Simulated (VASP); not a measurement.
# YCl (R-3m) in VASP: a series of runs

YCl is run at these levels: PBEsol; tasks: electric field gradients.

All numbers are computed with VASP 6.6.1; they aren't measurements. Logs are shortened: lines on timing, memory, paths and dates and some standing lists are left out, and cuts for length are marked.

## (1) The cell of the first run

The structure is trigonal, space group R-3m (No. 166). Conventional cell: a = 3.677 Å, b = 3.677 Å, c = 27.525 Å, α = 90.00°, β = 90.00°, γ = 120.00°. Y (site symmetry 3m) has 3 Cl at 2.72 Å and 9 Y at 3.48 to 3.68 Å within 3.7 Å. Within 3.7 Å of Cl (site symmetry 3m) lie 3 Y at 2.72 Å and 9 Cl at 3.68 to 3.70 Å.

## (2) Electric field gradients, PBEsol (equal xx and yy strain of -2 %)

INCAR reads:

```
SYSTEM = YCl
ALGO     = Normal         ! electronic algorithm
EDIFF    = 1E-8           ! SCF threshold, eV
ENCUT    = 520            ! plane-wave cutoff, eV
GGA      = PS             ! functional
ISIF     = 2              ! what is computed and relaxed
ISMEAR   = -1             ! smearing method
LASPH    = .TRUE.         ! aspherical terms in the spheres
LCHARG   = .FALSE.        ! write CHGCAR
LEFG     = .TRUE.       
LREAL    = .FALSE.        ! projectors in reciprocal space
LWAVE    = .FALSE.        ! write WAVECAR
NBANDS   = 26             ! bands
NELM     = 80             ! most SCF steps
PREC     = Accurate       ! precision mode
SIGMA    = 0.02           ! smearing width, eV
```

KPOINTS reads:

```
k-points
0
G
  8 8 8
  0 0 0
```

POSCAR reads:

```
YCl
1.0
    1.8386276105      1.0615321459      9.1750000000
   -1.8386276105      1.0615321459      9.1750000000
    0.0000000000     -2.1230642917      9.1750000000
Y Cl
2 2
Direct
    0.2168300000      0.2168300000      0.2168300000
    0.7831700000      0.7831700000      0.7831700000
    0.3883000000      0.3883000000      0.3883000000
    0.6117000000      0.6117000000      0.6117000000
```

Potentials or basis: VASP PAW PBE potentials, release 64 (Y_sv, Cl).

Run with:

```sh
$ cat potpaw_PBE.64/Y_sv/POTCAR potpaw_PBE.64/Cl/POTCAR > POTCAR
$ mpirun -np 1 vasp_std > vasp.out
```

OUTCAR:

```text
SYSTEM = YCl
   EDIFF = 1E-8
   ENCUT = 520
   GGA = PS
   ISIF = 2
   ISMEAR = -1
   LASPH = .TRUE.
   LREAL = .FALSE.
   NELM = 80
   PREC = Accurate

 ion  position               nearest neighbor table
   1  0.217  0.217  0.217-   4 2.72   4 2.72   4 2.72   2 3.48   2 3.48   2 3.48
   2  0.783  0.783  0.783-   3 2.72   3 2.72   3 2.72   1 3.48   1 3.48   1 3.48
   3  0.388  0.388  0.388-   2 2.72   2 2.72   2 2.72
   4  0.612  0.612  0.612-   1 2.72   1 2.72   1 2.72

  LATTYP: Found a trigonal (rhomboedric) cell.
 ALAT       =     9.4174320803
 COS(alpha) =     0.9237653243

  Lattice vectors:

 A1 = (   1.8386276105,   1.0615321459,   9.1750000000)
 A2 = (  -1.8386276105,   1.0615321459,   9.1750000000)
 A3 = (   0.0000000000,  -2.1230642917,   9.1750000000)

Analysis of symmetry for initial positions (statically):
=====================================================================
 Subroutine PRICEL returns:
 Original cell was already a primitive cell.

 Routine SETGRP: Setting up the symmetry group for a
 trigonal (rhombohedral) supercell.

 Subroutine GETGRP returns: Found 12 space group operations
 (whereof 12 operations were pure point group operations)
 out of a pool of 12 trial point group operations.

The static configuration has the point symmetry D_3d.

Analysis of symmetry for dynamics (positions and initial velocities):
=====================================================================
 Subroutine PRICEL returns:
 Original cell was already a primitive cell.

 Routine SETGRP: Setting up the symmetry group for a
 trigonal (rhombohedral) supercell.

 Subroutine GETGRP returns: Found 12 space group operations
 (whereof 12 operations were pure point group operations)
 out of a pool of 12 trial point group operations.

The dynamic configuration has the point symmetry D_3d.

 Subroutine INISYM returns: Found 12 space group operations
 (whereof 12 operations are pure point group operations),
 and found     1 'primitive' translations

----------------------------------------------------------------------------------------

                                     Primitive cell

  volume of cell :     107.4445

  direct lattice vectors                    reciprocal lattice vectors
     1.838627610  1.061532146  9.175000000     0.271941962  0.157005765  0.036330609
    -1.838627610  1.061532146  9.175000000    -0.271941962  0.157005765  0.036330609
     0.000000000 -2.123064292  9.175000000     0.000000000 -0.314011530  0.036330609

  length of vectors
     9.417432080  9.417432080  9.417432080     0.316106239  0.316106239  0.316106239

  position of ions in fractional coordinates (direct lattice)
     0.216830000  0.216830000  0.216830000
     0.783170000  0.783170000  0.783170000
     0.388300000  0.388300000  0.388300000
     0.611700000  0.611700000  0.611700000

  ion indices of the primitive-cell ions
   primitive index   ion index
                 1           1
                 2           2
                 3           3
                 4           4

----------------------------------------------------------------------------------------

 KPOINTS: k-points

Automatic generation of k-mesh.
 Grid dimensions read from file:
 generate k-points for:    8    8    8

 Generating k-lattice:

  Cartesian coordinates                     Fractional coordinates (reciprocal lattice)
     0.033992745  0.019625721  0.004541326     0.125000000  0.000000000  0.000000000
    -0.033992745  0.019625721  0.004541326     0.000000000  0.125000000  0.000000000
     0.000000000 -0.039251441  0.004541326     0.000000000  0.000000000  0.125000000

  Length of vectors
     0.039513280  0.039513280  0.039513280

[... 36 lines left out ...]
   number of dos      NEDOS =    301   number of ions     NIONS =      4
   total plane-waves  NPLWV = 343000
   dimension x,y,z NGX =    70 NGY =   70 NGZ =   70
   dimension x,y,z NGXF=   140 NGYF=  140 NGZF=  140
   ions per type =               2   2
   NGX,Y,Z   is equivalent  to a cutoff of  12.36, 12.36, 12.36 a.u.
   NGXF,Y,Z  is equivalent  to a cutoff of  24.71, 24.71, 24.71 a.u.
 SYSTEM =  YCl
   PREC   = accura    normal or accurate (medium, high low for compatibility)
   ISTART =      0    job   : 0-new  1-cont  2-samecut
   ICHARG =      2    charge: 1-file 2-atom 10-const
   ISPIN  =      1    spin polarized calculation?
   LNONCOLLINEAR =      F non collinear calculations
   LSORBIT =      F    spin-orbit coupling
   LASPH  =      T    aspherical Exc in radial PAW
   ENCUT  =  520.0 eV  38.22 Ry    6.18 a.u.  17.51 17.51 17.51*2*pi/ulx,y,z
   NELM   =     80;   NELMIN=  2; NELMDL= -5     # of ELM steps
   EDIFF  = 0.1E-07   stopping-criterion for ELM
   LREAL  =      F    real-space projection
   EDIFFG = 0.1E-06   stopping-criterion for IOM
   NSW    =      0    number of steps for IOM
   IBRION =     -1    ionic relax: 0-MD 1-quasi-New 2-CG
   NFREE  =      0    steps in history (QN), initial steepest desc. (CG)
   ISIF   =      2    stress and relaxation
   ISYM   =      2    0-nonsym 1-usesym 2-fastsym
   POTIM  = 0.5000    time-step for ionic-motion
   TEBEG  =    0.0;   TEEND  =   0.0 temperature during run
   PSTRESS=    0.0 pullay stress
   NELECT =      36.0000    total number of electrons
   NUPDOWN=      -1.0000    fix difference up-down
   EMIN   =  10.00;   EMAX   =-10.00  energy-range for DOS
   EFERMI =   0.00;   METHOD = LEGACY
   ISMEAR =    -1;   SIGMA  =   0.02  broadening in eV -4-tet -1-fermi 0-gaus
   EFERMI_NEDOS =   21; number of points for ismear=-14 and -15
   IALGO  =     38    algorithm
   IMIX   =      4    mixing-type and parameters
     AMIX     =   0.40;   BMIX     =  1.00
     AMIX_MAG =   1.60;   BMIX_MAG =  1.00
  volume/ion in A,a.u.               =      26.86       181.27
  Fermi-wavevector in a.u.,A,eV,Ry     =   1.137054  2.148720 17.590847  1.292891
  Thomas-Fermi vector in A             =   2.273759
   LORBIT       =      0    0 simple, 1 ext, 2 COOP (PROOUT), +10 PAW based schemes
   GGA     = PS    functional components
   LHFCALC =     F    Hartree Fock is set to
   AEXX    =    0.0000 exact exchange contribution
   IVDW    =     0    specifies the selected vdW correction
   LEPSILON=     F    determine dielectric tensor
   LRPA    =     F    only Hartree local field effects (RPA)
 non-spin polarized calculation
  energy-cutoff  :      520.00
  volume of cell :      107.44
 maximum number of plane-waves:      2915
   NGX = 35   NGY = 35   NGZ = 35

 number of electron      35.9999998 magnetization

 Free energy of the ion-electron system (eV)
  ---------------------------------------------------
  ext. energy  EPLUGINS =         0.00000000
  ---------------------------------------------------
  free energy    TOTEN  =       -23.52761613 eV

  energy without entropy =      -23.51308238  energy(sigma->0) =      -23.52034926

 E-fermi :   3.4196     XC(G=0):  -9.3179

 val. band max:        3.4177861964   @ k =  -0.1250   0.3750   0.1250
 cond. band min:       3.4260161922   @ k =   0.5000   0.2500   0.0000
 fundamental gap:      0.0082299958
 Fermi energy:         3.4196068515

 k-point     1 :       0.0000    0.0000    0.0000
  band No.  band energies     occupation
      1     -39.1805      2.00000
      2     -39.1356      2.00000
      3     -19.4511      2.00000
      4     -19.1277      2.00000
      5     -19.0565      2.00000
      6     -19.0565      2.00000
[... 685 lines left out ...]
     25       7.1683      0.00000
     26       7.3472      0.00000

 [... further k-points ...]

------------------------ aborting loop because EDIFF is reached ----------------------------------------

  FORCE on cell =-STRESS in cart. coord.  units (eV):
  Direction    XX          YY          ZZ          XY          YZ          ZX
  --------------------------------------------------------------------------------------
  -------------------------------------------------------------------------------------
  Total        0.3128582      0.3128582      1.6853038      0.0000000      0.0000000      0.0000000
  in kB        4.6652382      4.6652382     25.1306962      0.0000000      0.0000000      0.0000000
  external PRESSURE =      11.4870576 kB  Pullay stress =       0.0000000 kB

 VOLUME and BASIS-vectors are now :
 -----------------------------------------------------------------------------
  energy-cutoff  :      520.00
  volume of cell :      107.44
      direct lattice vectors                 reciprocal lattice vectors
     1.838627610  1.061532146  9.175000000     0.271941962  0.157005765  0.036330609
    -1.838627610  1.061532146  9.175000000    -0.271941962  0.157005765  0.036330609
     0.000000000 -2.123064292  9.175000000     0.000000000 -0.314011530  0.036330609

 POSITION                                       TOTAL-FORCE (eV/Angst)
 -----------------------------------------------------------------------------------
      0.00000      0.00000      5.96825         0.000000     -0.000000     -0.118696
      0.00000      0.00000     21.55675         0.000000      0.000000      0.118696
      0.00000      0.00000     10.68796         0.000000     -0.000000     -0.263340
      0.00000      0.00000     16.83704         0.000000      0.000000      0.263340
 -----------------------------------------------------------------------------------
    total drift:                               -0.000000      0.000000     -0.000000

  FREE ENERGIE OF THE ION-ELECTRON SYSTEM (eV)
  ---------------------------------------------------
  free  energy   TOTEN  =       -23.5276161329 eV

  energy  without entropy=      -23.5130823846  energy(sigma->0) =      -23.52034926

 Electric field gradients (V/A^2)
---------------------------------------------------------------------
 ion       V_xx      V_yy      V_zz      V_xy      V_xz      V_yz
---------------------------------------------------------------------
   1      18.321    18.321   -36.641    -0.000    -0.000    -0.000
   2      18.321    18.321   -36.641    -0.000     0.000    -0.000
   3       3.015     3.015    -6.030     0.000    -0.000    -0.000
   4       3.015     3.015    -6.030    -0.000    -0.000    -0.000
---------------------------------------------------------------------

 Electric field gradients after diagonalization (V/A^2)
 (convention: |V_zz| > |V_xx| > |V_yy|)
----------------------------------------------------------------------
 ion       V_xx      V_yy      V_zz     asymmetry (V_yy - V_xx)/ V_zz
----------------------------------------------------------------------
   1      18.321    18.321   -36.641       0.000
   2      18.321    18.321   -36.641       0.000
   3       3.015     3.015    -6.030       0.000
   4       3.015     3.015    -6.030       0.000
----------------------------------------------------------------------

           NMR quadrupolar parameters

 Cq : quadrupolar parameter    Cq=e*Q*V_zz/h
 eta: asymmetry parameters     (V_yy - V_xx)/ V_zz
 Q  : nuclear electric quadrupole moment in mb (millibarn)
----------------------------------------------------------------------
 ion       Cq(MHz)       eta       Q (mb)
----------------------------------------------------------------------
   1      -0.089       0.000       1.000
   2      -0.089       0.000       1.000
   3      -0.015       0.000       1.000
   4      -0.015       0.000       1.000
----------------------------------------------------------------------
```

Wall time 19 min (1 thread of Intel Xeon 8259CL, shared host); peak memory 0.81 GiB.

What came out:

| Quantity | Value |
| --- | --- |
| Free energy | -23.5276 eV |
| Pressure | 1.1 GPa |
| Largest force | 0.263 eV/Å |
| Band gap on the k mesh | zero (bands 18 and 19 overlap by 0.08 eV) |
| Largest electric field gradient by atom | Y -36.6; Cl -6.0 V/Å² |

Forces on the atoms (eV/Å):
```
Y    0.000  0.000 -0.119
Y    0.000  0.000  0.119
Cl   0.000  0.000 -0.263
Cl   0.000  0.000  0.263
```

Electric field gradients, principal values (V/Å²):
| atom | least | middle | greatest (by size) |
| --- | --- | --- | --- |
| 1 Y | 18.321 | 18.321 | -36.641 |
| 2 Y | 18.321 | 18.321 | -36.641 |
| 3 Cl | 3.015 | 3.015 | -6.030 |
| 4 Cl | 3.015 | 3.015 | -6.030 |

Caveat: the cell differs from its parent crystal (equal xx and yy strain of -2 %); without QUAD_EFG the Cq values of the log hold for a quadrupole moment of 1 mb, not for the nuclei; the PAW data sets were made with another functional, which shifts forces and pressure a little.

(Continued in part 2 of 2.)
